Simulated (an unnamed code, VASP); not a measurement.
## Ti5Si3 (P6_3/mcm) in two plane-wave programs

Aim: how closely do two programs agree when they are given the same cell, functional and k mesh? The cell is taken from a series of runs on this material, whose earlier steps may have relaxed, scaled, displaced or heated it; both programs get it as it stands.

Program: the unnamed code. Level of theory: plane waves, with VASP 6.6.1 beside it; PBE. Results are calculated unless marked as measured.

### 1. The structure

It takes space group P6_3/mcm (No. 193, hexagonal). Conventional cell: a = 7.447 Å, b = 7.447 Å, c = 5.115 Å, α = 90.00°, β = 90.00°, γ = 120.00°. Nearest to Ti lie 2 Ti at 2.56 Å and 6 Si at 2.63 Å. Nearest to Ti lie 5 Si at 2.56 to 2.77 Å. Nearest to Si lie 9 Ti at 2.56 to 2.77 Å. Farther neighbours are not listed.

Coordinates:

```cif
data_structure
_symmetry_space_group_name_H-M 'P6_3/mcm'
_symmetry_Int_Tables_number 193
_cell_length_a 7.4471
_cell_length_b 7.4471
_cell_length_c 5.1150
_cell_angle_alpha 90.000
_cell_angle_beta 90.000
_cell_angle_gamma 120.000
_cell_volume 245.67
loop_
_atom_site_label
_atom_site_type_symbol
_atom_site_symmetry_multiplicity
_atom_site_Wyckoff_symbol
_atom_site_fract_x
_atom_site_fract_y
_atom_site_fract_z
_atom_site_occupancy
Ti1 Ti 4 d 0.33333 0.66667 0.00000 1
Ti2 Ti 6 g 0.25033 0.00000 0.25000 1
Si1 Si 6 g 0.60784 0.00000 0.25000 1
```

### 2. The unnamed code: relaxation of cell and atoms, PBE

The unnamed code runs on its default PAW (the set named soft_2) files.

The relaxed volume is the usual yardstick between codes: in a stiff, nearly cubic crystal its relative difference is about their pressure difference at one cell divided by the bulk modulus.

Input file input.yaml:

```yaml
crystal:
  lattice:
    - [7.4470756, 0.0, 0.0]
    - [-3.7235378, 6.4493566, 0.0]
    - [0.0, 0.0, 5.1150214]
  atoms:
    - { symbol: Ti, position: [0.33333333, 0.66666667, 0.0] }
    - { symbol: Ti, position: [0.66666667, 0.33333333, 0.5] }
    - { symbol: Ti, position: [0.66666667, 0.33333333, 0.0] }
    - { symbol: Ti, position: [0.33333333, 0.66666667, 0.5] }
    - { symbol: Ti, position: [0.25032516, 0.0, 0.25] }
    - { symbol: Ti, position: [0.25032516, 0.25032516, 0.75] }
    - { symbol: Ti, position: [0.0, 0.74967484, 0.75] }
    - { symbol: Ti, position: [0.0, 0.25032516, 0.25] }
    - { symbol: Ti, position: [0.74967484, 0.74967484, 0.25] }
    - { symbol: Ti, position: [0.74967484, 0.0, 0.75] }
    - { symbol: Si, position: [0.60784028, 0.0, 0.25] }
    - { symbol: Si, position: [0.60784028, 0.60784028, 0.75] }
    - { symbol: Si, position: [0.0, 0.39215972, 0.75] }
    - { symbol: Si, position: [0.0, 0.60784028, 0.25] }
    - { symbol: Si, position: [0.39215972, 0.39215972, 0.25] }
    - { symbol: Si, position: [0.39215972, 0.0, 0.75] }
basis:
  ecutwfc: 420
  xc_grid: 2
hamiltonian:
  xc: pbe
kpoints:
  mp_grid: { grid: [6, 6, 8] }
scf:
  occupations: { method: fermi_dirac, width: 0.05 }
  max_iter: 150
output:
  forces: true
  stress: true
relax:
  f_tol: 0.01
  max_steps: 60
  cell: {}
checkpoint:
  write: "../pbe.run"
  compress: false
  write_wavefunctions: false
  write_every: 100000
```

Launch:

```bash
$ dft run input.yaml --threads 1 --pin off --max-ram 2355MiB --backend cpu --events-out ev --progress --plain --runs-dir out
```

Numbers of over 12 decimals in the logs are rounded to 6 here.

What it wrote:

```text
Engine: dft, aarch64-unknown-linux-gnu
Pseudopotentials: kind: paw
Pseudopotential: Ti, paw, valence charge 12, recommended cutoff 420 eV (normal), Ti.paw
Pseudopotential: Si, paw, valence charge 4, recommended cutoff 420 eV (normal), Si.paw
Functional definition: PBE
  parameter kappa = 0.804
  parameter beta = 0.066725
  exchange = pbe_x(kappa = kappa, mu = beta*pi^2/3)
  correlation = pbe_c(beta = beta)
Crystal: 16 atoms, lattice volume = 245.669 Å³
Basis set: ecut = 420 eV, 4793 PW (Γ), exchange–correlation on 100×100×72 points (8 copies of the dense FFT grid, shifted against one another)
Bands: 88, of which v1, the nominal top of the filled ones, is band 72 counted from 1 (71 counted from 0)
Symmetry: 24 space group operations
Space group: P63/mcm (ITA 193), of the structure as read, at distance tolerance 6.3e-5 Å
k-points: 35 of 288
Non-local potential: Ti, projectors of the file, l = 0: 3, l = 1: 2, l = 2: 3, l = 3: 1
Non-local potential: Si, projectors of the file, l = 0: 2, l = 1: 2, l = 2: 2
PAW form: soft (Blöchl's): semilocal exchange-correlation on the pseudo side does not see the compensation charge
PAW one-centre angular grid: Ti, 590 points (default); XC on 64 Gauss nodes
PAW one-centre angular grid: Si, 110 points (default); XC on 64 Gauss nodes
Initial density: superposition of atomic densities (neutral atoms: chi_scale 0, normalization atom), corrected by the library's trained network
Initial wavefunctions: pseudopotential atomic-orbital guess
Functional: x = pbe(κ = 0.804, μ = 0.219515), c = pbe(β = 0.066725)
SCF iter   1: F=—  HF=-28823.954655 eV  |F-HF|=—  |Δ(HF+E_count)|=         —  Δρ=4.82e-3  dr2=9.88e-2  ethr=1.77e-3  ⟨swp⟩=5.7  Hψ=12263  notcnv=0  defer=2
preconditioner: auto → Kerker (q_TF=auto, 2.496 Å⁻¹)  [metal: Δε(μ)=0.006 eV  Ē_g=4.305 eV  σ=0.050 eV  W_gap=0.03  n_scr=58 (ndim 8)  ℏωp=19.0 eV  f_vac=0.000  D(μ)=7.75/eV (n_scr^D=56)]
SCF iter   2: F=—  HF=-28823.949163 eV  |F-HF|=—  |Δ(HF+E_count)|=   5.49e-3  Δρ=2.29e-3  dr2=2.13e-2  ethr=6.86e-5  ⟨swp⟩=1.6  Hψ=3628  notcnv=0  defer=13
SCF iter   3: F=—  HF=-28823.948960 eV  |F-HF|=—  |Δ(HF+E_count)|=   2.03e-4  Δρ=5.85e-4  dr2=7.43e-4  ethr=1.48e-5  ⟨swp⟩=2.0  Hψ=3489  notcnv=0  defer=13
SCF iter   4: F=—  HF=-28823.948886 eV  |F-HF|=—  |Δ(HF+E_count)|=   7.36e-5  Δρ=2.16e-4  dr2=7.49e-5  ethr=5.16e-7  ⟨swp⟩=3.0  Hψ=6509  notcnv=0  defer=13
SCF iter   5: F=—  HF=-28823.948707 eV  |F-HF|=—  |Δ(HF+E_count)|=   1.79e-4  Δρ=5.42e-5  dr2=8.33e-6  ethr=5.20e-8  ⟨swp⟩=2.0  Hψ=3326  notcnv=0  defer=13
SCF iter   6: F=—  HF=-28823.948708 eV  |F-HF|=—  |Δ(HF+E_count)|=   3.71e-7  Δρ=1.42e-5  dr2=8.37e-7  ethr=5.79e-9  ⟨swp⟩=1.6  Hψ=3069  notcnv=0  defer=13
SCF iter   7: F=-28823.948708 eV  HF=-28823.948708 eV  |F-HF|=3.91e-9  |Δ(HF+E_count)|=   5.44e-8  Δρ=2.57e-6  dr2=1.35e-8  ethr=6.94e-11  ⟨swp⟩=4.4  Hψ=9258  notcnv=0
SCF 1 converged in 7 iterations: F = -28823.948708 eV  dr2 = 1.35e-8
  greatest PAW one-centre occupation: 0.999 electrons in one spin orbital (limit 2), on the Ti atom at site 9 (counted from 0), in its partial waves of l = 0
relax step   1: F+E_penalty+E_count = -28823.94870760 eV  Δ(F+E_penalty+E_count) = +0.000e0 eV  max|allowed force component| = 3.891e-2 eV/Å  Δτ_max = 0.0000 Å  P = +1.366 GPa  Ω = 245.669 Å³  (7 SCF iters, dr2 threshold 1.00e-7 eV, accepted)
[...]
relax step   2: F+E_penalty+E_count = -28823.95635215 eV  Δ(F+E_penalty+E_count) = -7.645e-3 eV  max|allowed force component| = 1.208e-2 eV/Å  Δτ_max = 0.0023 Å  P = -0.554 GPa  Ω = 248.900 Å³  energy of the carried Pulay correction = -4.616e-4 eV  (6 SCF iters, dr2 threshold 1.60e-6 eV, accepted)
[...]
relax step   3: F+E_penalty+E_count = -28823.95814299 eV  Δ(F+E_penalty+E_count) = -1.791e-3 eV  max|allowed force component| = 1.567e-3 eV/Å  Δτ_max = 0.0004 Å  P = -0.009 GPa  Ω = 247.956 Å³  energy of the carried Pulay correction = -3.273e-4 eV  (6 SCF iters, dr2 threshold 8.28e-7 eV, accepted)
[...]
relax step   4: F+E_penalty+E_count = -28823.95845611 eV  Δ(F+E_penalty+E_count) = -3.131e-4 eV  max|allowed force component| = 1.599e-3 eV/Å  Δτ_max = 0.0000 Å  P = -0.009 GPa  Ω = 247.956 Å³  stress off target by 1.01e-2 GPa  SCF on the basis re-selected at this cell (its energy is not comparable with the rows above)  (6 SCF iters)
basis re-selected at this cell: Δ(F+E_penalty+E_count) = -3.131e-4 eV, ΔP = +0.000 GPa vs the last step (what re-selecting the basis moved, of the pressure what is left beyond the Pulay correction that the steps carried, after the strain that the cell walked since its last selection, with what the two solves' SCF thresholds leave and, on support functions, any second-order correction that the steps lacked; it is no m [...]
SCF converged after 6 iterations
Free energy (F): -28823.958456 eV
Harris-Foulkes:  -28823.958456 eV  (|F-HF|=0.00e0)
Internal energy: -28823.886054 eV  (E = F + TS)
E sigma→0 (E₀):  -28823.922255 eV
Entropy (-TS):   -0.072402 eV (-4.525 meV/atom)
Fermi energy:    12.785229 eV
--- Per-component energies (eV) ---
  E_band       = -1467.574627
  E_kinetic    = 2982.679016
  E_local      = -9124.921328  (includes V_loc(G=0)·N_el)
  E_nonlocal   = 232.150030
  E_hartree    = 3841.289317
  E_xc         = -1319.110816
  E_vxc        = -1517.953411  (∫ρ·V_xc dr)
  E_paw        = -13552.094483  (= ΣΔE_a)
  E_vpaw       = -1722.108622  (= ΣTr[D̂ρ^β])
  E_aug_tail   = 0.001258  (compensation charges beyond the density's cutoff)
  E_ewald      = -11883.879047
  E_smearing   = -0.072402  (= −TS)
  E_closure    = -0.000000  (closes the sum)
  Σ components = -28823.958456   (vs F -28823.958456, Δ=0.00e0)
--- Forces (eV/Å), atoms counted from 1 ---
  atom   1  Ti    -0.00000000     0.00000000     0.00000000
  atom   2  Ti    -0.00000000     0.00000000     0.00000000
  atom   3  Ti     0.00000000     0.00000000     0.00000000
  atom   4  Ti     0.00000000     0.00000000     0.00000000
  atom   5  Ti     0.00074297    -0.00000000     0.00000000
  atom   6  Ti     0.00037148     0.00064343     0.00000000
  atom   7  Ti     0.00037148    -0.00064343     0.00000000
  atom   8  Ti    -0.00037148     0.00064343     0.00000000
  atom   9  Ti    -0.00037148    -0.00064343     0.00000000
  atom  10  Ti    -0.00074297     0.00000000     0.00000000
  atom  11  Si     0.00159934    -0.00000000     0.00000000
  atom  12  Si     0.00079967     0.00138507     0.00000000
  atom  13  Si     0.00079967    -0.00138507     0.00000000
  atom  14  Si    -0.00079967     0.00138507     0.00000000
  atom  15  Si    -0.00079967    -0.00138507     0.00000000
  atom  16  Si    -0.00159934    -0.00000000     0.00000000
  max |Σ_I F_I| component: 1.08e-17 eV/Å
--- Stress (GPa, compression-positive) ---
       -0.010104       0.000000       0.000000
       -0.000000      -0.010104       0.000000
        0.000000       0.000000      -0.007048
  P = ⅓ Tr σ = -0.0091 GPa (-0.091 kbar)
--- Relaxed structure (3 steps of the walk, 3 accepted, 1 SCFs on fresh bases) ---
  F+E_penalty+E_count = -28823.95845611 eV   max|allowed force component| = 1.599e-3 eV/Å   (the final SCF, on the basis selected at the relaxed cell)
  cell:  # Å, volume = 247.9557 Å³
    - [7.469887, 0.0, 0.0]
    - [-3.734943, 6.469112, 0.0]
    - [0.0, 0.0, 5.131158]
  atoms:
    - { symbol: Ti, position: [0.333333, 0.666667, 0] }
    - { symbol: Ti, position: [0.666667, 0.333333, 0.500000] }
    - { symbol: Ti, position: [0.666667, 0.333333, 0] }
    - { symbol: Ti, position: [0.333333, 0.666667, 0.500000] }
    - { symbol: Ti, position: [0.250259, 0, 0.250000] }
    - { symbol: Ti, position: [0.250259, 0.250259, 0.750000] }
    - { symbol: Ti, position: [5.551115123125783e-17, 0.749741, 0.750000] }
    - { symbol: Ti, position: [-2.7755575615628914e-17, 0.250259, 0.250000] }
    - { symbol: Ti, position: [0.749741, 0.749741, 0.250000] }
    - { symbol: Ti, position: [0.749741, 0, 0.750000] }
    - { symbol: Si, position: [0.608094, 0, 0.250000] }
    - { symbol: Si, position: [0.608094, 0.608094, 0.750000] }
    - { symbol: Si, position: [-5.551115123125783e-17, 0.391906, 0.750000] }
    - { symbol: Si, position: [0.0, 0.608094, 0.250000] }
    - { symbol: Si, position: [0.391906, 0.391906, 0.250000] }
    - { symbol: Si, position: [0.391906, 0, 0.750000] }
```

It took 2.8 min on 1 thread of Arm Neoverse V2, shared host; peak memory 0.84 GiB.

(Part 1 of 2 ends here.)

[Lines on the potential files, build, host, timing and source positions are cut from VASP's logs without a mark.]

[Logs are printed without paths, hosts, clocks, repeated set-up lines and the standing remarks that a program may print on its own settings, such as how far it seeks lower states.]

[Hosts, paths, dates, database ids (printed as entryN), source tags and the programs' standing remarks are cut or masked in the printed files.]

[VASP runs that did not converge can be left out without a line of their own.]
